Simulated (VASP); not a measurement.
# HfIr3 (Pm-3m) in VASP: single point with PBE

Aim: the single point of HfIr3 with PBE.

All numbers are computed with VASP 6.6.1; they aren't measurements. Logs are shortened: lines on timing, memory, paths and dates and some standing lists are left out, and cuts for length are marked.

## Step 1: Starting point

The structure is cubic, space group Pm-3m (No. 221). Conventional cell: a = 3.888 Å, b = 3.888 Å, c = 3.888 Å, α = 90.00°, β = 90.00°, γ = 90.00°. Ir (site symmetry 4/mmm) is surrounded by 8 Ir at 2.75 Å and 4 Hf at 2.75 Å. Hf (site symmetry m-3m) has 12 Ir at 2.75 Å as nearest neighbours.

## Step 2: Single point, PBE

The input, INCAR:

```
SYSTEM = HfIr3
ALGO = Normal ; EDIFF = 1E-6
ENCUT = 520 ; GGA = PE
ISIF = 2 ; ISMEAR = -1
LASPH = .TRUE. ; LCHARG = .FALSE.
LREAL = .FALSE. ; LWAVE = .FALSE.
NBANDS = 26 ; NELM = 100
PREC = Accurate ; SIGMA = 0.0414
```

The input, KPOINTS:

```
k-points
0
G
  9 9 9
  0 0 0
```

The input, POSCAR:

```
HfIr3
1.0
    3.8878460000      0.0000000000      0.0000000000
    0.0000000000      3.8878460000      0.0000000000
    0.0000000000      0.0000000000      3.8878460000
Ir Hf
3 1
Direct
    0.0000000000      0.5000000000      0.5000000000
    0.5000000000      0.0000000000      0.5000000000
    0.5000000000      0.5000000000      0.0000000000
    0.0000000000      0.0000000000      0.0000000000
```

Potentials or basis: VASP PAW PBE potentials, release 64 (Ir, Hf_pv).

On the command line:

```bash
> cat potpaw_PBE.64/Ir/POTCAR potpaw_PBE.64/Hf_pv/POTCAR > POTCAR
> mpirun -np 1 vasp_std > vasp.out
```

OUTCAR:

```text
SYSTEM = HfIr3
   EDIFF = 1E-6
   ENCUT = 520
   GGA = PE
   ISIF = 2
   ISMEAR = -1
   LASPH = .TRUE.
   LREAL = .FALSE.
   NELM = 100
   PREC = Accurate

 ion  position               nearest neighbor table
   1  0.000  0.500  0.500-   2 2.75   3 2.75   4 2.75   3 2.75   4 2.75   2 2.75   4 2.75   4 2.75
                             2 2.75   3 2.75   3 2.75   2 2.75
   2  0.500  0.000  0.500-   1 2.75   3 2.75   4 2.75   3 2.75   4 2.75   1 2.75   3 2.75   3 2.75
                             1 2.75   4 2.75   4 2.75   1 2.75
   3  0.500  0.500  0.000-   1 2.75   2 2.75   4 2.75   1 2.75   2 2.75   2 2.75   4 2.75   2 2.75
                             1 2.75   4 2.75   1 2.75   4 2.75
   4  0.000  0.000  0.000-   1 2.75   2 2.75   3 2.75   1 2.75   2 2.75   1 2.75   3 2.75   1 2.75
                             2 2.75   3 2.75   2 2.75   3 2.75

  LATTYP: Found a simple cubic cell.
 ALAT       =     3.8878460000

  Lattice vectors:

 A1 = (   3.8878460000,   0.0000000000,   0.0000000000)
 A2 = (   0.0000000000,   3.8878460000,   0.0000000000)
 A3 = (   0.0000000000,   0.0000000000,   3.8878460000)

Analysis of symmetry for initial positions (statically):
=====================================================================
 Subroutine PRICEL returns:
 Original cell was already a primitive cell.

 Routine SETGRP: Setting up the symmetry group for a
 simple cubic supercell.

 Subroutine GETGRP returns: Found 48 space group operations
 (whereof 48 operations were pure point group operations)
 out of a pool of 48 trial point group operations.

The static configuration has the point symmetry O_h .

Analysis of symmetry for dynamics (positions and initial velocities):
=====================================================================
 Subroutine PRICEL returns:
 Original cell was already a primitive cell.

 Routine SETGRP: Setting up the symmetry group for a
 simple cubic supercell.

 Subroutine GETGRP returns: Found 48 space group operations
 (whereof 48 operations were pure point group operations)
 out of a pool of 48 trial point group operations.

The dynamic configuration has the point symmetry O_h .

 Subroutine INISYM returns: Found 48 space group operations
 (whereof 48 operations are pure point group operations),
 and found     1 'primitive' translations

----------------------------------------------------------------------------------------

                                     Primitive cell

  volume of cell :      58.7661

  direct lattice vectors                    reciprocal lattice vectors
     3.887846000  0.000000000  0.000000000     0.257211834  0.000000000  0.000000000
     0.000000000  3.887846000  0.000000000     0.000000000  0.257211834  0.000000000
     0.000000000  0.000000000  3.887846000     0.000000000  0.000000000  0.257211834

  length of vectors
     3.887846000  3.887846000  3.887846000     0.257211834  0.257211834  0.257211834

  position of ions in fractional coordinates (direct lattice)
     0.000000000  0.500000000  0.500000000
     0.500000000  0.000000000  0.500000000
     0.500000000  0.500000000  0.000000000
     0.000000000  0.000000000  0.000000000

  ion indices of the primitive-cell ions
   primitive index   ion index
                 1           1
                 2           2
                 3           3
                 4           4

----------------------------------------------------------------------------------------

 KPOINTS: k-points

Automatic generation of k-mesh.
 Grid dimensions read from file:
 generate k-points for:    9    9    9

 Generating k-lattice:

  Cartesian coordinates                     Fractional coordinates (reciprocal lattice)
     0.028579093  0.000000000  0.000000000     0.111111111  0.000000000  0.000000000
     0.000000000  0.028579093  0.000000000     0.000000000  0.111111111  0.000000000
     0.000000000  0.000000000  0.028579093     0.000000000  0.000000000  0.111111111

  Length of vectors
     0.028579093  0.028579093  0.028579093

  Shift w.r.t. Gamma in fractional coordinates (k-lattice)
     0.000000000  0.000000000  0.000000000

 Subroutine IBZKPT returns following result:
 ===========================================

 Found     35 irreducible k-points:

 Following reciprocal coordinates:
            Coordinates               Weight
  0.000000  0.000000  0.000000      1.000000
  0.111111  0.000000  0.000000      6.000000
  0.222222  0.000000  0.000000      6.000000
  0.333333  0.000000  0.000000      6.000000
  0.444444  0.000000  0.000000      6.000000
  0.111111  0.111111  0.000000     12.000000
[... 16 lines left out ...]
  0.333333  0.333333  0.111111     24.000000
  0.444444  0.333333  0.111111     48.000000
 [... further k-points ...]
   k-points           NKPTS =     35   k-points in BZ     NKDIM =     35   number of bands    NBANDS=     26
   number of dos      NEDOS =    301   number of ions     NIONS =      4
   total plane-waves  NPLWV =  27000
   dimension x,y,z NGX =    30 NGY =   30 NGZ =   30
   dimension x,y,z NGXF=    60 NGYF=   60 NGZF=   60
   ions per type =               3   1
   NGX,Y,Z   is equivalent  to a cutoff of  12.83, 12.83, 12.83 a.u.
   NGXF,Y,Z  is equivalent  to a cutoff of  25.66, 25.66, 25.66 a.u.
 SYSTEM =  HfIr3
   PREC   = accura    normal or accurate (medium, high low for compatibility)
   ISTART =      0    job   : 0-new  1-cont  2-samecut
   ICHARG =      2    charge: 1-file 2-atom 10-const
   ISPIN  =      1    spin polarized calculation?
   LNONCOLLINEAR =      F non collinear calculations
   LSORBIT =      F    spin-orbit coupling
   LASPH  =      T    aspherical Exc in radial PAW
   ENCUT  =  520.0 eV  38.22 Ry    6.18 a.u.   7.23  7.23  7.23*2*pi/ulx,y,z
   NELM   =    100;   NELMIN=  2; NELMDL= -5     # of ELM steps
   EDIFF  = 0.1E-05   stopping-criterion for ELM
   LREAL  =      F    real-space projection
   EDIFFG = 0.1E-04   stopping-criterion for IOM
   NSW    =      0    number of steps for IOM
   IBRION =     -1    ionic relax: 0-MD 1-quasi-New 2-CG
   NFREE  =      0    steps in history (QN), initial steepest desc. (CG)
   ISIF   =      2    stress and relaxation
   ISYM   =      2    0-nonsym 1-usesym 2-fastsym
   POTIM  = 0.5000    time-step for ionic-motion
   TEBEG  =    0.0;   TEEND  =   0.0 temperature during run
   PSTRESS=    0.0 pullay stress
   NELECT =      37.0000    total number of electrons
   NUPDOWN=      -1.0000    fix difference up-down
   EMIN   =  10.00;   EMAX   =-10.00  energy-range for DOS
   EFERMI =   0.00;   METHOD = LEGACY
   ISMEAR =    -1;   SIGMA  =   0.04  broadening in eV -4-tet -1-fermi 0-gaus
   EFERMI_NEDOS =   21; number of points for ismear=-14 and -15
   IALGO  =     38    algorithm
   IMIX   =      4    mixing-type and parameters
     AMIX     =   0.40;   BMIX     =  1.00
     AMIX_MAG =   1.60;   BMIX_MAG =  1.00
  volume/ion in A,a.u.               =      14.69        99.14
  Fermi-wavevector in a.u.,A,eV,Ry     =   1.403136  2.651542 26.787013  1.968790
  Thomas-Fermi vector in A             =   2.525828
   LORBIT       =      0    0 simple, 1 ext, 2 COOP (PROOUT), +10 PAW based schemes
   GGA     = PE    functional components
   LHFCALC =     F    Hartree Fock is set to
   AEXX    =    0.0000 exact exchange contribution
   IVDW    =     0    specifies the selected vdW correction
   LEPSILON=     F    determine dielectric tensor
   LRPA    =     F    only Hartree local field effects (RPA)
 non-spin polarized calculation
  energy-cutoff  :      520.00
  volume of cell :       58.77
 maximum number of plane-waves:      1602
 NGX is ok and might be reduce to    30
   NGX = 15   NGY = 15   NGZ = 15

 number of electron      36.9999995 magnetization

 Free energy of the ion-electron system (eV)
  ---------------------------------------------------
  ext. energy  EPLUGINS =         0.00000000
  ---------------------------------------------------
  free energy    TOTEN  =       -39.51336806 eV

  energy without entropy =      -39.49698394  energy(sigma->0) =      -39.50517600

 E-fermi :   8.8654     XC(G=0): -13.6523

 val. band max:        8.8545486590   @ k =   0.3333   0.2222   0.1111
 cond. band min:       8.8854318650   @ k =   0.3333   0.3333   0.0000
 fundamental gap:      0.0308832060
 Fermi energy:         8.8653623817

 k-point     1 :       0.0000    0.0000    0.0000
  band No.  band energies     occupation
      1     -20.9364      2.00000
      2     -20.9364      2.00000
      3     -20.9364      2.00000
      4      -0.8872      2.00000
      5       2.2209      2.00000
      6       2.2556      2.00000
[... 18 lines left out ...]
     25      15.8994      0.00000
     26      15.8994      0.00000

 k-point     2 :       0.1111    0.0000    0.0000
  band No.  band energies     occupation
      1     -20.9491      2.00000
      2     -20.9387      2.00000
      3     -20.9387      2.00000
      4      -0.6960      2.00000
      5       2.3221      2.00000
      6       2.3797      2.00000
[... 18 lines left out ...]
     25      15.8689      0.00000
     26      15.9165      0.00000

 k-point     3 :       0.2222    0.0000    0.0000
  band No.  band energies     occupation
      1     -20.9809      2.00000
      2     -20.9444      2.00000
      3     -20.9444      2.00000
      4      -0.1434      2.00000
      5       2.5418      2.00000
      6       2.7584      2.00000
[... 18 lines left out ...]
     25      15.7822      0.00000
     26      16.5828      0.00000

 k-point     4 :       0.3333    0.0000    0.0000
  band No.  band energies     occupation
      1     -21.0168      2.00000
      2     -20.9510      2.00000
      3     -20.9510      2.00000
      4       0.6984      2.00000
      5       2.7259      2.00000
      6       3.2647      2.00000
[... 18 lines left out ...]
     25      15.7059      0.00000
     26      17.4218      0.00000
[... 496 lines left out ...]
      1     -21.0247      2.00000
      2     -20.9819      2.00000
      3     -20.9631      2.00000
      4       2.1526      2.00000
      5       3.0245      2.00000
      6       4.0284      2.00000
[... 18 lines left out ...]
     25      13.6445      0.00000
     26      16.8176      0.00000

 k-point    23 :       0.3333    0.3333    0.1111
  band No.  band energies     occupation
      1     -21.0115      2.00000
      2     -20.9912      2.00000
      3     -20.9660      2.00000
      4       1.9099      2.00000
      5       3.6393      2.00000
      6       3.6556      2.00000
[... 18 lines left out ...]
     25      13.9430      0.00000
     26      16.0704      0.00000

 k-point    24 :       0.4444    0.3333    0.1111
  band No.  band energies     occupation
      1     -21.0151      2.00000
      2     -20.9968      2.00000
      3     -20.9690      2.00000
      4       2.5522      2.00000
      5       3.2914      2.00000
      6       3.9329      2.00000
[... 18 lines left out ...]
     25      13.4001      0.00000
     26      16.1233      0.00000

 [... further k-points ...]
[... 5 lines left out ...]
  --------------------------------------------------------------------------------------
  -------------------------------------------------------------------------------------
  Total        6.8694547      6.8694547      6.8694547      0.0000000      0.0000000      0.0000000
  in kB      187.2861592    187.2861592    187.2861592      0.0000000      0.0000000      0.0000000
  external PRESSURE =     187.2861592 kB  Pullay stress =       0.0000000 kB

 VOLUME and BASIS-vectors are now :
 -----------------------------------------------------------------------------
  energy-cutoff  :      520.00
  volume of cell :       58.77
      direct lattice vectors                 reciprocal lattice vectors
     3.887846000  0.000000000  0.000000000     0.257211834  0.000000000  0.000000000
     0.000000000  3.887846000  0.000000000     0.000000000  0.257211834  0.000000000
     0.000000000  0.000000000  3.887846000     0.000000000  0.000000000  0.257211834

 POSITION                                       TOTAL-FORCE (eV/Angst)
 -----------------------------------------------------------------------------------
      0.00000      1.94392      1.94392         0.000000      0.000000      0.000000
      1.94392      0.00000      1.94392         0.000000      0.000000      0.000000
      1.94392      1.94392      0.00000         0.000000      0.000000      0.000000
      0.00000      0.00000      0.00000         0.000000      0.000000      0.000000
 -----------------------------------------------------------------------------------
    total drift:                                0.000000      0.000000     -0.000000

  FREE ENERGIE OF THE ION-ELECTRON SYSTEM (eV)
  ---------------------------------------------------
  free  energy   TOTEN  =       -39.5133680620 eV

  energy  without entropy=      -39.4969839448  energy(sigma->0) =      -39.50517600
```

Run time: 41 s. Hardware: 1 thread of Intel Xeon Platinum 8375C at 2.90GHz (Ice Lake), shared host; peak memory 0.2 GiB.

What came out:

```
Free energy            : -39.5134 eV
Pressure               : 18.7 GPa
Band gap on the k mesh : none (metal or under the smearing width)
```

Caveat: so large a pressure means that the cell lies far from this level's equilibrium, or that cutoff or potentials fall short.
